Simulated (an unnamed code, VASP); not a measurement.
# Cross-check of B (Boron) between VASP and the unnamed code, part 2 of 2

Wanted: the spread between two codes on one cell, functional and k mesh. The cell is taken from a series of runs on this material, whose earlier steps may have relaxed, scaled, displaced or heated it; both programs get it as it stands.

VASP 6.6.1 and the unnamed code.

So far: Set-up; VASP: G0W0 gap, HSE06.

**3. The unnamed code: G0W0 gap, HSE06**

Level of this step: the unnamed code beside VASP: G0W0 on Kohn-Sham DFT, plane waves, HSE06 (unnamed code).

The unnamed code runs on its default PAW (the set named soft_2) files.

The same cell, functional and mesh now go to the unnamed code, which takes its cutoff from its data sets.

input.yaml

```yaml
crystal:
  lattice:
    - [2.45895, 1.4196754444, 4.1935]
    - [-2.45895, 1.4196754444, 4.1935]
    - [0.0, -2.8393508888, 4.1935]
  atoms:
    - { symbol: B, position: [0.01019, 0.65361, 0.01019] }
    - { symbol: B, position: [0.01019, 0.01019, 0.65361] }
    - { symbol: B, position: [0.65361, 0.01019, 0.01019] }
    - { symbol: B, position: [0.98981, 0.34639, 0.98981] }
    - { symbol: B, position: [0.34639, 0.98981, 0.98981] }
    - { symbol: B, position: [0.98981, 0.98981, 0.34639] }
    - { symbol: B, position: [0.22118, 0.6306, 0.22118] }
    - { symbol: B, position: [0.22118, 0.22118, 0.6306] }
    - { symbol: B, position: [0.6306, 0.22118, 0.22118] }
    - { symbol: B, position: [0.77882, 0.3694, 0.77882] }
    - { symbol: B, position: [0.3694, 0.77882, 0.77882] }
    - { symbol: B, position: [0.77882, 0.77882, 0.3694] }
kpoints:
  mp_grid: { grid: [4, 4, 4] }
hamiltonian:
  xc: hse06
scf:
  occupations: { method: fixed }
gw:
  n_empty_bands: 366
  ecut_chi: 150.0
  qp_bands: [v4, c4]
  qp_kpoints: band_edges
  screening: { model: contour_deformation }
```

Numbers of over 12 decimals in the logs are rounded to 6 here.

Log:

```text
GPUs: using 1 of 1 available (devices: 1).
Engine: dft, x86_64-unknown-linux-gnu
Pseudopotentials: kind: paw
Pseudopotential: B, paw, valence charge 3, recommended cutoff 420 eV (normal), B.paw
Functional definition: HSE06
  parameter a = 0.25
  parameter omega = 0.11/bohr
  exchange = pbe_x - a*pbe_x_sr(omega) + a*exact_x_sr(omega)
  correlation = pbe_c
davidson cushion auto → on  (no smearing: the cushion is to keep the highest requested band from converging to the state above it; pin scf.eigensolver.cushion to override)
device memory: the entry about to start is reckoned to put 0.9 GiB on a device that reports 74.1 GiB free (of which the cap on the GPU budget leaves the run 24.0 GiB)
GPU FFT provider: cuFFT
GPU libraries: cuBLAS 13.8.1, cuFFT 12.4.0, cuSOLVER 12.3.2
Crystal: 12 atoms, lattice volume = 87.835 Å³
Basis set: ecut = 420 eV, 1731 PW (Γ)
Bands: 30, of which v1, the nominal top of the filled ones, is band 18 counted from 1 (17 counted from 0)
Symmetry: 12 space group operations
Space group: R-3m (ITA 166), of the structure as read, at distance tolerance 4.4e-5 Å
k-points: 13 of 64
Non-local potential: B, projectors of the file, l = 0: 2, l = 1: 2, l = 2: 1
PAW form: soft (Blöchl's): semilocal exchange-correlation on the pseudo side does not see the compensation charge
PAW frozen core: B, regenerated for the run's functional, and the local potential with it (the file was generated under x = pbe(κ = 0.804, μ = 0.219515), c = pbe(β = 0.066725))
PAW one-centre angular grid: B, 110 points (default); XC on 64 Gauss nodes
Initial density: superposition of atomic densities (neutral atoms: chi_scale 0, normalization atom), corrected by the library's trained network
Initial wavefunctions: pseudopotential atomic-orbital guess
GPU buffer pool allocated for 46656 grid points (all kernels)
GPU transforms: local potential and band sums: pruned to the plane-wave sphere, on 36×36×36
Functional: x = pbe(κ = 0.804, μ = 0.219515), c = pbe(β = 0.066725), warm-up for x = pbe(κ = 0.804, μ = 0.219515) + 0.25 (exact − pbe) at short range (hse, ω = 0.207870 Å⁻¹), c = pbe(β = 0.066725); HSE06 as pw.x's `hse` composes it (authors' and Libxc's form: `xc: wpbeh`)
SCF iter   1: F=—  HF=-1870.943538 eV  |F-HF|=—  |Δ(HF+E_count)|=         —  Δρ=6.63e-3  dr2=3.56e-2  ethr=1.77e-3  ⟨swp⟩=7.6  Hψ=2020  notcnv=0
preconditioner: auto → none  [insulator: Δε(μ)=1.492 eV  Ē_g=12.297 eV  n_scr=14 (ndim 8)  ℏωp=23.8 eV  f_vac=0.000]
SCF iter   2: F=—  HF=-1870.934738 eV  |F-HF|=—  |Δ(HF+E_count)|=   8.80e-3  Δρ=2.88e-3  dr2=4.35e-3  ethr=9.88e-5  ⟨swp⟩=3.9  Hψ=1001  notcnv=0  defer=1
SCF iter   3: F=—  HF=-1870.934933 eV  |F-HF|=—  |Δ(HF+E_count)|=   1.95e-4  Δρ=7.00e-4  dr2=5.92e-4  ethr=1.21e-5  ⟨swp⟩=3.2  Hψ=991  notcnv=0
iter 4 solved again at ethr=1.29e-7 eV; its pass at ethr=1.64e-6 eV (dr2=4.64e-5 eV) is discarded
SCF iter   4: F=-1870.934881 eV  HF=-1870.934883 eV  |F-HF|=1.42e-6  |Δ(HF+E_count)|=   5.03e-5  Δρ=2.87e-4  dr2=4.68e-5  ethr=1.29e-7  ⟨swp⟩=2.7  Hψ=1974  notcnv=0
SCF 1 stopped early in 4 iterations: F = -1870.934881 eV  dr2 = 4.68e-5
  greatest PAW one-centre occupation: 0.547 electrons in one spin orbital (limit 2), on the B atom at site 3 (counted from 0), in its partial waves of l = 0
device memory: the entry about to start is reckoned to put 1.6 GiB (of the 1.7 GiB reckoned in all, the device holds 0.1 GiB already) on a device that reports 74.0 GiB free (of which the cap on the GPU budget leaves the run 23.9 GiB)
GPU FFT provider: cuFFT
GPU libraries: cuBLAS 13.8.1, cuFFT 12.4.0, cuSOLVER 12.3.2
Initial density: handed on by an earlier stage of this run
Initial wavefunctions: those handed on with the density
GPU buffer pool allocated for 46656 grid points (all kernels)
GPU transforms: local potential and band sums: pruned to the plane-wave sphere, on 36×36×36
Functional: x = pbe(κ = 0.804, μ = 0.219515) + 0.25 (exact − pbe) at short range (hse, ω = 0.207870 Å⁻¹), c = pbe(β = 0.066725); HSE06 as pw.x's `hse` composes it (authors' and Libxc's form: `xc: wpbeh`)
Exchange kernel: α = 0.2500, screened, ω = 0.2079 Å⁻¹, Wigner–Seitz truncation, v(0) = 1043.9476 eV·Å³, q-mesh 4×4×4, nearest image of the exchange supercell L = 19.67 Å, pair-density grid 20×20×20, without the augmentation charges, whose exchange is taken in its separable form by FFT convolution over the k-point mesh (sized by the pseudopotential files, 27×27×30 at the most), smooth part of the exact exchange by density-matrix convolution in up to 1.37 GiB of GPU memory as planned if the GPU has room (build and FFT work areas not counted)
Frozen-core exchange: fock
SCF iter   1: F=—  HF=-1872.244500 eV  |F-HF|=—  |Δ(HF+E_count)|=         —  Δρ=5.05e-3  dr2=1.60e-2  ethr=1.30e-6  ⟨swp⟩=7.6  Hψ=2172  notcnv=0
preconditioner: auto → none  [insulator: Δε(μ)=1.962 eV  Ē_g=14.049 eV  n_scr=14 (ndim 8)  ℏωp=23.8 eV  f_vac=0.000]
[...]
ik  band        ε_KS         Σx   Σc(E_QP)       V_xc       Z   E_QP_lin       E_QP  E_QP is
     0    15      7.0865   -15.4221     1.3701   -13.8489  0.8072     6.8833     6.8836  root
     0    16      7.4622   -17.1736     2.0058   -15.0080  0.8010     7.3023     7.3025  root
     0    17      7.4622   -17.1736     2.0058   -15.0080  0.8010     7.3023     7.3025  root
     0    18      8.2606   -15.5335     0.9048   -14.4992  0.8125     8.1310     8.1311  root
     0    19     10.6686    -7.8905    -3.6332   -11.5037  0.8257    10.6486    10.6486  root
     0    20     14.1892    -7.1778    -5.4048   -12.5276  0.7872    14.1341    14.1341  root
     0    21     14.1892    -7.1778    -5.4048   -12.5276  0.7872    14.1341    14.1341  root
     0    22     14.2686    -8.1877    -4.8424   -13.0483  0.7960    14.2868    14.2868  root
     1    15      5.9285   -17.3004     2.3331   -14.8113  0.7907     5.7723     5.7726  root
     1    16      6.2847   -16.3036     1.6277   -14.5631  0.8006     6.1719     6.1720  root
     1    17      6.8179   -16.4875     1.7946   -14.5356  0.8022     6.6606     6.6608  root
     1    18      7.6869   -16.9809     1.8404   -14.9838  0.8036     7.5301     7.5303  root
     1    19     11.3182    -7.6189    -4.1055   -11.7147  0.8177    11.3086    11.3086  root
     1    20     12.7154    -8.0108    -4.3876   -12.4018  0.8130    12.7188    12.7188  root
     1    21     13.4358    -7.8602    -4.8657   -12.7196  0.8011    13.4295    13.4295  root
     1    22     14.5405    -7.4217    -5.3358   -12.6821  0.7861    14.4651    14.4650  root
     2    15      5.7122   -15.7471     1.5980   -13.9629  0.8020     5.5258     5.5261  root
     2    16      6.4250   -16.4305     1.8702   -14.4438  0.7986     6.3084     6.3085  root
     2    17      6.8023   -15.6713     1.4071   -14.1502  0.8055     6.6883     6.6884  root
     2    18      7.7249   -17.2338     1.9424   -15.1262  0.8024     7.5596     7.5598  root
     2    19     11.2004    -8.7784    -3.9069   -12.7170  0.8146    11.2321    11.2321  root
     2    20     12.6764    -8.0228    -4.8726   -12.8412  0.8027    12.6223    12.6223  root
     2    21     13.0865    -7.6148    -4.6062   -12.2206  0.8091    13.0860    13.0860  root
     2    22     14.3179    -8.0313    -4.8039   -12.7721  0.8074    14.2548    14.2548  root
[...]
12    15      5.4021   -15.8409     1.8202   -13.9123  0.7972     5.2935     5.2937  root
    12    16      6.6211   -15.5114     1.3918   -13.9916  0.8056     6.4930     6.4931  root
    12    17      6.6211   -15.5114     1.3918   -13.9916  0.8056     6.4930     6.4931  root
    12    18      8.6578   -15.4437     0.7303   -14.5714  0.8142     8.5156     8.5157  root
    12    19     11.9785    -7.8295    -4.1843   -12.0631  0.8147    12.0278    12.0278  root
    12    20     12.1529    -8.4171    -4.1836   -12.6624  0.8136    12.2147    12.2146  root
    12    21     12.1529    -8.4171    -4.1836   -12.6624  0.8136    12.2147    12.2146  root
    12    22     14.5958    -7.2662    -5.6199   -12.7806  0.7786    14.4905    14.4903  root
```

Run time: 35 s. Hardware: 1 × NVIDIA H100 80GB HBM3 (shared by up to 3 runs) with 3 threads of AMD EPYC 7R13 (Zen 3), shared host.

The column dr2 measures how far the density is from self-consistency, as an energy; F and HF (Harris–Foulkes) agree once it is small.

**4. Side by side**

Known differences besides the potentials themselves: exact exchange at q = 0 is treated differently, which shows on coarse meshes; VASP keeps PBE cores, the unnamed code makes them for the functional; fixed occupations in the unnamed code, narrow Gaussian smearing in VASP; the cutoff is 420 eV in the unnamed code and 340 eV in VASP; the unnamed code integrates over frequency by contour deformation, VASP on a grid of NOMEGA points; the unnamed code's G0W0 levels solve the quasiparticle equation, VASP's are linearised. Total energies have different zeros and are not compared.

Compared:

```
                   quantity  unnamed  VASP  difference
  G0W0 gap on the mesh (eV)    2.13  2.13        0.00
Kohn-Sham gap under it (eV)    2.01  2.02       -0.01
```

**5. What came out**

```
difference in G0W0 gap on the mesh (G0W0 gap, HSE06) : 0.0014 eV
```

**Reading.** The difference in G0W0 gap on the mesh is 0.0014 eV (G0W0 gap, HSE06). Such differences can come from data sets, numerical settings and the points named under the comparisons, not from the functional's error against experiment.

[Lines on the potential files, build, host, timing and source positions are cut from VASP's logs without a mark.]

[Logs are printed without paths, hosts, clocks, repeated set-up lines and the standing remarks that a program may print on its own settings, such as how far it seeks lower states.]

[Hosts, paths, dates, database ids (printed as entryN), source tags and the programs' standing remarks are cut or masked in the printed files.]

[VASP runs that did not converge can be left out without a line of their own.]
